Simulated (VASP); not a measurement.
# Cs2HgSe2 (Pbam) in VASP: a series of runs

The runs below take Cs2HgSe2 through single point, with PBE, PBEsol.

All numbers are computed with VASP 6.6.1; they aren't measurements. Logs are shortened: lines on timing, memory, paths and dates and some standing lists are left out, and cuts for length are marked.

**1. The cell of the first run**

Symmetry: Pbam, No. 55, orthorhombic system. The conventional cell has a = 8.185 Å, b = 10.330 Å, c = 4.711 Å, α = 90.00°, β = 90.00°, γ = 90.00°. Cs (site symmetry m) has 6 Se at 3.66 to 3.72 Å and 5 Cs at 3.87 to 4.71 Å and 4 Hg at 4.26 to 4.34 Å within 4.8 Å. Within 3.2 Å of Hg (site symmetry 2/m) lie 2 Se at 2.41 Å. Se (site symmetry m) has 1 Hg at 2.41 Å within 3.2 Å.

**2. Single point, PBE**

INCAR

```
ALGO     = Normal         # electronic algorithm
EDIFF    = 1E-6           # SCF threshold, eV
ENCUT    = 520            # plane-wave cutoff, eV
GGA      = PE             # functional
ISIF     = 2              # what is computed and relaxed
ISMEAR   = 0              # smearing method
LASPH    = T              # aspherical terms in the spheres
LCHARG   = T              # write CHGCAR
LELF     = T              # ELF
LREAL    = F              # projectors in reciprocal space
LUSENCCL = F            
LVHAR    = T            
LWAVE    = F              # write WAVECAR
NBANDS   = 53             # bands
NELM     = 100            # most SCF steps
PREC     = Accurate       # precision mode
SIGMA    = 0.01           # smearing width, eV
```

KPOINTS

```
k-points
0
Gamma
  2 2 2
```

POSCAR

```
Cs2HgSe2
1.0
    8.1849000000      0.0000000000      0.0000000000
    0.0000000000     10.3302000000      0.0000000000
    0.0000000000      0.0000000000      4.7112000000
Cs Hg Se
4 2 4
Direct
    0.3922200000      0.8331100000      0.5000000000
    0.6077800000      0.1668900000      0.5000000000
    0.8922200000      0.6668900000      0.5000000000
    0.1077800000      0.3331100000      0.5000000000
    0.5000000000      0.5000000000      0.0000000000
    0.0000000000      0.0000000000      0.0000000000
    0.2302500000      0.5944500000      0.0000000000
    0.7697500000      0.4055500000      0.0000000000
    0.7302500000      0.9055500000      0.0000000000
    0.2697500000      0.0944500000      0.0000000000
```

Potentials or basis: VASP PAW PBE potentials, release 64 (Cs_sv, Hg, Se).

Run with:

```bash
> cat potpaw_PBE.64/Cs_sv/POTCAR potpaw_PBE.64/Hg/POTCAR potpaw_PBE.64/Se/POTCAR > POTCAR
> mpirun -np 1 vasp_std > vasp.out
```

OUTCAR:

```text
EDIFF = 1E-6
   ENCUT = 520
   GGA = PE
   ISIF = 2
   ISMEAR = 0
   LASPH = T
   LREAL = F
   NELM = 100
   PREC = Accurate

 ion  position               nearest neighbor table
   1  0.392  0.833  0.500-
   2  0.608  0.167  0.500-
   3  0.892  0.667  0.500-
   4  0.108  0.333  0.500-
   5  0.500  0.500  0.000-   7 2.41   8 2.41
   6  0.000  0.000  0.000-   9 2.41  10 2.41
   7  0.230  0.594  0.000-   5 2.41
   8  0.770  0.406  0.000-   5 2.41
   9  0.730  0.906  0.000-   6 2.41
  10  0.270  0.094  0.000-   6 2.41

  LATTYP: Found a simple orthorhombic cell.
 ALAT       =     4.7112000000
 B/A-ratio  =     1.7373280693
 C/A-ratio  =     2.1926897606

  Lattice vectors:

 A1 = (   0.0000000000,   0.0000000000,   4.7112000000)
 A2 = (   8.1849000000,   0.0000000000,   0.0000000000)
 A3 = (   0.0000000000,  10.3302000000,   0.0000000000)

Analysis of symmetry for initial positions (statically):
=====================================================================
 Subroutine PRICEL returns:
 Original cell was already a primitive cell.

 Routine SETGRP: Setting up the symmetry group for a
 simple orthorhombic supercell.

 Subroutine GETGRP returns: Found  8 space group operations
 (whereof  4 operations were pure point group operations)
 out of a pool of  8 trial point group operations.

The static configuration has the point symmetry C_2h.
 The point group associated with its full space group is D_2h.

Analysis of symmetry for dynamics (positions and initial velocities):
=====================================================================
 Subroutine PRICEL returns:
 Original cell was already a primitive cell.

 Routine SETGRP: Setting up the symmetry group for a
 simple orthorhombic supercell.

 Subroutine GETGRP returns: Found  8 space group operations
 (whereof  4 operations were pure point group operations)
 out of a pool of  8 trial point group operations.

The dynamic configuration has the point symmetry C_2h.
 The point group associated with its full space group is D_2h.

 Subroutine INISYM returns: Found  8 space group operations
 (whereof  4 operations are pure point group operations),
 and found     1 'primitive' translations

----------------------------------------------------------------------------------------

                                     Primitive cell

  volume of cell :     398.3398

  direct lattice vectors                    reciprocal lattice vectors
     8.184900000  0.000000000  0.000000000     0.122176203  0.000000000  0.000000000
     0.000000000 10.330200000  0.000000000     0.000000000  0.096803547  0.000000000
     0.000000000  0.000000000  4.711200000     0.000000000  0.000000000  0.212260146

  length of vectors
     8.184900000 10.330200000  4.711200000     0.122176203  0.096803547  0.212260146

  position of ions in fractional coordinates (direct lattice)
     0.392220000  0.833110000  0.500000000
     0.607780000  0.166890000  0.500000000
     0.892220000  0.666890000  0.500000000
     0.107780000  0.333110000  0.500000000
     0.500000000  0.500000000  0.000000000
     0.000000000  0.000000000  0.000000000
     0.230250000  0.594450000  0.000000000
     0.769750000  0.405550000  0.000000000
     0.730250000  0.905550000  0.000000000
     0.269750000  0.094450000  0.000000000

  ion indices of the primitive-cell ions
   primitive index   ion index
                 1           1
                 2           2
                 3           3
                 4           4
                 5           5
                 6           6
                 7           7
                 8           8
                 9           9
                10          10

----------------------------------------------------------------------------------------

 KPOINTS: k-points

Automatic generation of k-mesh.
 Grid dimensions read from file:
 generate k-points for:    2    2    2

 Generating k-lattice:

  Cartesian coordinates                     Fractional coordinates (reciprocal lattice)
     0.061088101  0.000000000  0.000000000     0.500000000  0.000000000  0.000000000
     0.000000000  0.048401773  0.000000000     0.000000000  0.500000000  0.000000000
     0.000000000  0.000000000  0.106130073     0.000000000  0.000000000  0.500000000

  Length of vectors
     0.061088101  0.048401773  0.106130073

  Shift w.r.t. Gamma in fractional coordinates (k-lattice)
     0.000000000  0.000000000  0.000000000

 Subroutine IBZKPT returns following result:
 ===========================================

 Found      8 irreducible k-points:

 Following reciprocal coordinates:
            Coordinates               Weight
  0.000000  0.000000  0.000000      1.000000
  0.500000  0.000000  0.000000      1.000000
  0.000000  0.500000  0.000000      1.000000
  0.500000  0.500000  0.000000      1.000000
  0.000000  0.000000  0.500000      1.000000
  0.500000  0.000000  0.500000      1.000000
  0.000000  0.500000  0.500000      1.000000
  0.500000  0.500000  0.500000      1.000000
   k-points           NKPTS =      8   k-points in BZ     NKDIM =      8   number of bands    NBANDS=     53
   number of dos      NEDOS =    301   number of ions     NIONS =     10
   total plane-waves  NPLWV = 184320
   dimension x,y,z NGX =    64 NGY =   80 NGZ =   36
   dimension x,y,z NGXF=   128 NGYF=  160 NGZF=   72
   ions per type =               4   2   4
   NGX,Y,Z   is equivalent  to a cutoff of  13.00, 12.87, 12.70 a.u.
   NGXF,Y,Z  is equivalent  to a cutoff of  26.00, 25.75, 25.41 a.u.
 SYSTEM =  unknown system
   PREC   = accura    normal or accurate (medium, high low for compatibility)
   ISTART =      0    job   : 0-new  1-cont  2-samecut
   ICHARG =      2    charge: 1-file 2-atom 10-const
   ISPIN  =      1    spin polarized calculation?
   LNONCOLLINEAR =      F non collinear calculations
   LSORBIT =      F    spin-orbit coupling
   LASPH  =      T    aspherical Exc in radial PAW
   ENCUT  =  520.0 eV  38.22 Ry    6.18 a.u.  15.22 19.21  8.76*2*pi/ulx,y,z
   NELM   =    100;   NELMIN=  2; NELMDL= -5     # of ELM steps
   EDIFF  = 0.1E-05   stopping-criterion for ELM
   LREAL  =      F    real-space projection
   EDIFFG = 0.1E-04   stopping-criterion for IOM
   NSW    =      0    number of steps for IOM
   IBRION =     -1    ionic relax: 0-MD 1-quasi-New 2-CG
   NFREE  =      0    steps in history (QN), initial steepest desc. (CG)
   ISIF   =      2    stress and relaxation
   ISYM   =      2    0-nonsym 1-usesym 2-fastsym
   POTIM  = 0.5000    time-step for ionic-motion
   TEBEG  =    0.0;   TEEND  =   0.0 temperature during run
   PSTRESS=    0.0 pullay stress
   NELECT =      84.0000    total number of electrons
   NUPDOWN=      -1.0000    fix difference up-down
   EMIN   =  10.00;   EMAX   =-10.00  energy-range for DOS
   EFERMI =   0.00;   METHOD = LEGACY
   ISMEAR =     0;   SIGMA  =   0.01  broadening in eV -4-tet -1-fermi 0-gaus
   EFERMI_NEDOS =   21; number of points for ismear=-14 and -15
   IALGO  =     38    algorithm
   IMIX   =      4    mixing-type and parameters
     AMIX     =   0.40;   BMIX     =  1.00
     AMIX_MAG =   1.60;   BMIX_MAG =  1.00
  volume/ion in A,a.u.               =      39.83       268.81
  Fermi-wavevector in a.u.,A,eV,Ry     =   0.974429  1.841403 12.918884  0.949511
  Thomas-Fermi vector in A             =   2.104888
   LORBIT       =      0    0 simple, 1 ext, 2 COOP (PROOUT), +10 PAW based schemes
   GGA     = PE    functional components
   LHFCALC =     F    Hartree Fock is set to
   AEXX    =    0.0000 exact exchange contribution
   IVDW    =     0    specifies the selected vdW correction
   LEPSILON=     F    determine dielectric tensor
   LRPA    =     F    only Hartree local field effects (RPA)
 non-spin polarized calculation
 Gauss-broadening in eV      SIGMA  =   0.01
  energy-cutoff  :      520.00
  volume of cell :      398.34
 maximum number of plane-waves:     10770
 NGX is ok and might be reduce to    64
   NGX = 31   NGY = 39   NGZ = 17

 number of electron      83.9999991 magnetization

 Free energy of the ion-electron system (eV)
  ---------------------------------------------------
  ext. energy  EPLUGINS =         0.00000000
  ---------------------------------------------------
  free energy    TOTEN  =       -26.35253698 eV

  energy without entropy =      -26.35253698  energy(sigma->0) =      -26.35253698

 E-fermi :   0.7025     XC(G=0):  -7.9577

 val. band max:        0.6462245359   @ k =   0.5000   0.0000   0.0000
 cond. band min:       2.6410182672   @ k =   0.0000   0.0000   0.0000
 fundamental gap:      1.9947937314
 Fermi energy:         0.7025497065

 k-point     1 :       0.0000    0.0000    0.0000
  band No.  band energies     occupation
      1     -20.3552      2.00000
      2     -20.3196      2.00000
      3     -20.2847      2.00000
      4     -20.2541      2.00000
      5     -11.2073      2.00000
      6     -11.1457      2.00000
[... 45 lines left out ...]
     52       5.5541      0.00000
     53       5.7942      0.00000

 k-point     2 :       0.5000    0.0000    0.0000
  band No.  band energies     occupation
      1     -20.3374      2.00000
      2     -20.3374      2.00000
      3     -20.2695      2.00000
      4     -20.2695      2.00000
      5     -11.1563      2.00000
      6     -11.1563      2.00000
[... 45 lines left out ...]
     52       5.5730      0.00000
     53       5.8389      0.00000
[... 278 lines left out ...]
     52       5.9881      0.00000
     53       6.4882      0.00000

 k-point     8 :       0.5000    0.5000    0.5000
  band No.  band energies     occupation
      1     -20.3196      2.00000
      2     -20.3196      2.00000
      3     -20.2538      2.00000
      4     -20.2538      2.00000
      5     -11.0882      2.00000
      6     -11.0882      2.00000
[... 45 lines left out ...]
     52       6.1953      0.00000
     53       6.6051      0.00000

------------------------ aborting loop because EDIFF is reached ----------------------------------------

  FORCE on cell =-STRESS in cart. coord.  units (eV):
  Direction    XX          YY          ZZ          XY          YZ          ZX
  --------------------------------------------------------------------------------------
  -------------------------------------------------------------------------------------
  Total        6.7860943      3.4710903      4.2659590      0.0000000      0.0000000      0.0000000
  in kB       27.2946057     13.9612030     17.1582744      0.0000000      0.0000000      0.0000000
  external PRESSURE =      19.4713610 kB  Pullay stress =       0.0000000 kB

 VOLUME and BASIS-vectors are now :
 -----------------------------------------------------------------------------
  energy-cutoff  :      520.00
  volume of cell :      398.34
      direct lattice vectors                 reciprocal lattice vectors
     8.184900000  0.000000000  0.000000000     0.122176203  0.000000000  0.000000000
     0.000000000 10.330200000  0.000000000     0.000000000  0.096803547  0.000000000
     0.000000000  0.000000000  4.711200000     0.000000000  0.000000000  0.212260146

 POSITION                                       TOTAL-FORCE (eV/Angst)
 -----------------------------------------------------------------------------------
      3.21028      8.60619      2.35560        -0.006242     -0.018082     -0.000000
      4.97462      1.72401      2.35560         0.006242      0.018082      0.000000
      7.30273      6.88911      2.35560        -0.006242      0.018082     -0.000000
      0.88217      3.44109      2.35560         0.006242     -0.018082      0.000000
      4.09245      5.16510      0.00000         0.000000      0.000000      0.000000
      0.00000      0.00000      0.00000         0.000000      0.000000      0.000000
      1.88457      6.14079      0.00000        -0.474375      0.205930      0.000000
      6.30033      4.18941      0.00000         0.474375     -0.205930     -0.000000
      5.97702      9.35451      0.00000        -0.474375     -0.205930      0.000000
      2.20788      0.97569      0.00000         0.474375      0.205930     -0.000000
 -----------------------------------------------------------------------------------
    total drift:                                0.000000      0.000000      0.000000

  FREE ENERGIE OF THE ION-ELECTRON SYSTEM (eV)
  ---------------------------------------------------
  free  energy   TOTEN  =       -26.3525369818 eV

  energy  without entropy=      -26.3525369818  energy(sigma->0) =      -26.35253698
```

Run time: 62 s. Hardware: 1 × NVIDIA H100 80GB with 1 thread of AMD EPYC 7R13 (Zen 3), shared host; peak memory 1.4 GiB.

What came out:

```
Free energy            : -26.3525 eV
Pressure               : 1.9 GPa
Largest force          : 0.517 eV/Å
Band gap on the k mesh : 1.99 eV (least direct gap 2.02 eV)
```

Forces in eV/Å, atoms in the order of the input:
```
Cs  -0.006 -0.018  0.000
Cs   0.006  0.018  0.000
Cs  -0.006  0.018  0.000
Cs   0.006 -0.018  0.000
Hg   0.000  0.000  0.000
Hg   0.000  0.000  0.000
Se  -0.474  0.206  0.000
Se   0.474 -0.206  0.000
Se  -0.474 -0.206  0.000
Se   0.474  0.206  0.000
```

Levels at points of the mesh, in eV from the valence-band top:
| k point | band 40 | band 41 | band 42 | band 43 | band 44 | band 45 |
| --- | --- | --- | --- | --- | --- | --- |
| (0.00, 0.00, 0.00) | -0.18 | -0.06 | -0.03 | 1.99 | 2.85 | 3.12 |
| (0.50, 0.00, 0.00) | -0.09 | 0.00 | 0.00 | 2.58 | 2.58 | 3.35 |
| (0.00, 0.50, 0.00) | -0.51 | -0.03 | -0.03 | 2.47 | 2.47 | 3.45 |
| (0.50, 0.50, 0.00) | -0.21 | -0.02 | -0.02 | 2.93 | 2.93 | 2.95 |
| (0.00, 0.00, 0.50) | -0.58 | -0.55 | -0.31 | 2.80 | 2.82 | 2.85 |
| (0.50, 0.00, 0.50) | -0.59 | -0.10 | -0.10 | 2.43 | 2.43 | 2.68 |
| (0.00, 0.50, 0.50) | -0.59 | -0.41 | -0.41 | 2.82 | 2.82 | 2.94 |
| (0.50, 0.50, 0.50) | -0.68 | -0.10 | -0.10 | 2.39 | 2.39 | 3.17 |

Caveat: the k points lie up to 0.67 Å⁻¹ apart; spin-orbit coupling is left out, which moves the levels of the heavy elements. Expect the measured gap to be larger: semilocal functionals such as PBE lack the derivative discontinuity.

[end of part 1 of 2]
